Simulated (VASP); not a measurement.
ThP: equation of state with PBE

Crystal: ThP.

```xyz
2
Lattice="0.0000 2.9120 2.9120 2.9120 0.0000 2.9120 2.9120 2.9120 0.0000" Properties=species:S:1:pos:R:3 pbc="T T T"
Th    2.9120    2.9120    2.9120
P     0.0000    0.0000    0.0000
```

```json
{"Program": "VASP 6.6.1", "Task": "equation of state", "Functional": "PBE", "Potentials or basis": "VASP PAW PBE potentials, release 64 (Th, P)", "Cutoff": "520 eV", "k mesh": "8 × 8 × 8", "Occupations": "fermi-dirac, width 0.05 eV", "Spin": "no spin polarisation", "Further INCAR settings": "ALGO = Normal; EDIFF = 1e-07; NBANDS = 16"}
```

| Quantity | Value |
| --- | --- |
| Equilibrium volume | 25.13 Å³/atom |
| Bulk modulus | 113 GPa |
| Pressure derivative of the bulk modulus | 4.2 |

Energy against volume, from the lowest point:
| volume (Å³/atom) | energy (meV/atom) |
| --- | --- |
| 23.705 | 31.28 |
| 24.199 | 12.83 |
| 24.693 | 2.68 |
| 25.187 | 0.00 |
| 25.681 | 4.07 |
| 26.175 | 14.22 |

All runs of the series together: 5.8 min on 1 thread of AMD EPYC 7R43 64-Core Processor (Zen 3), with other jobs on the host.

 Zero-point motion and thermal expansion aren't in these numbers.
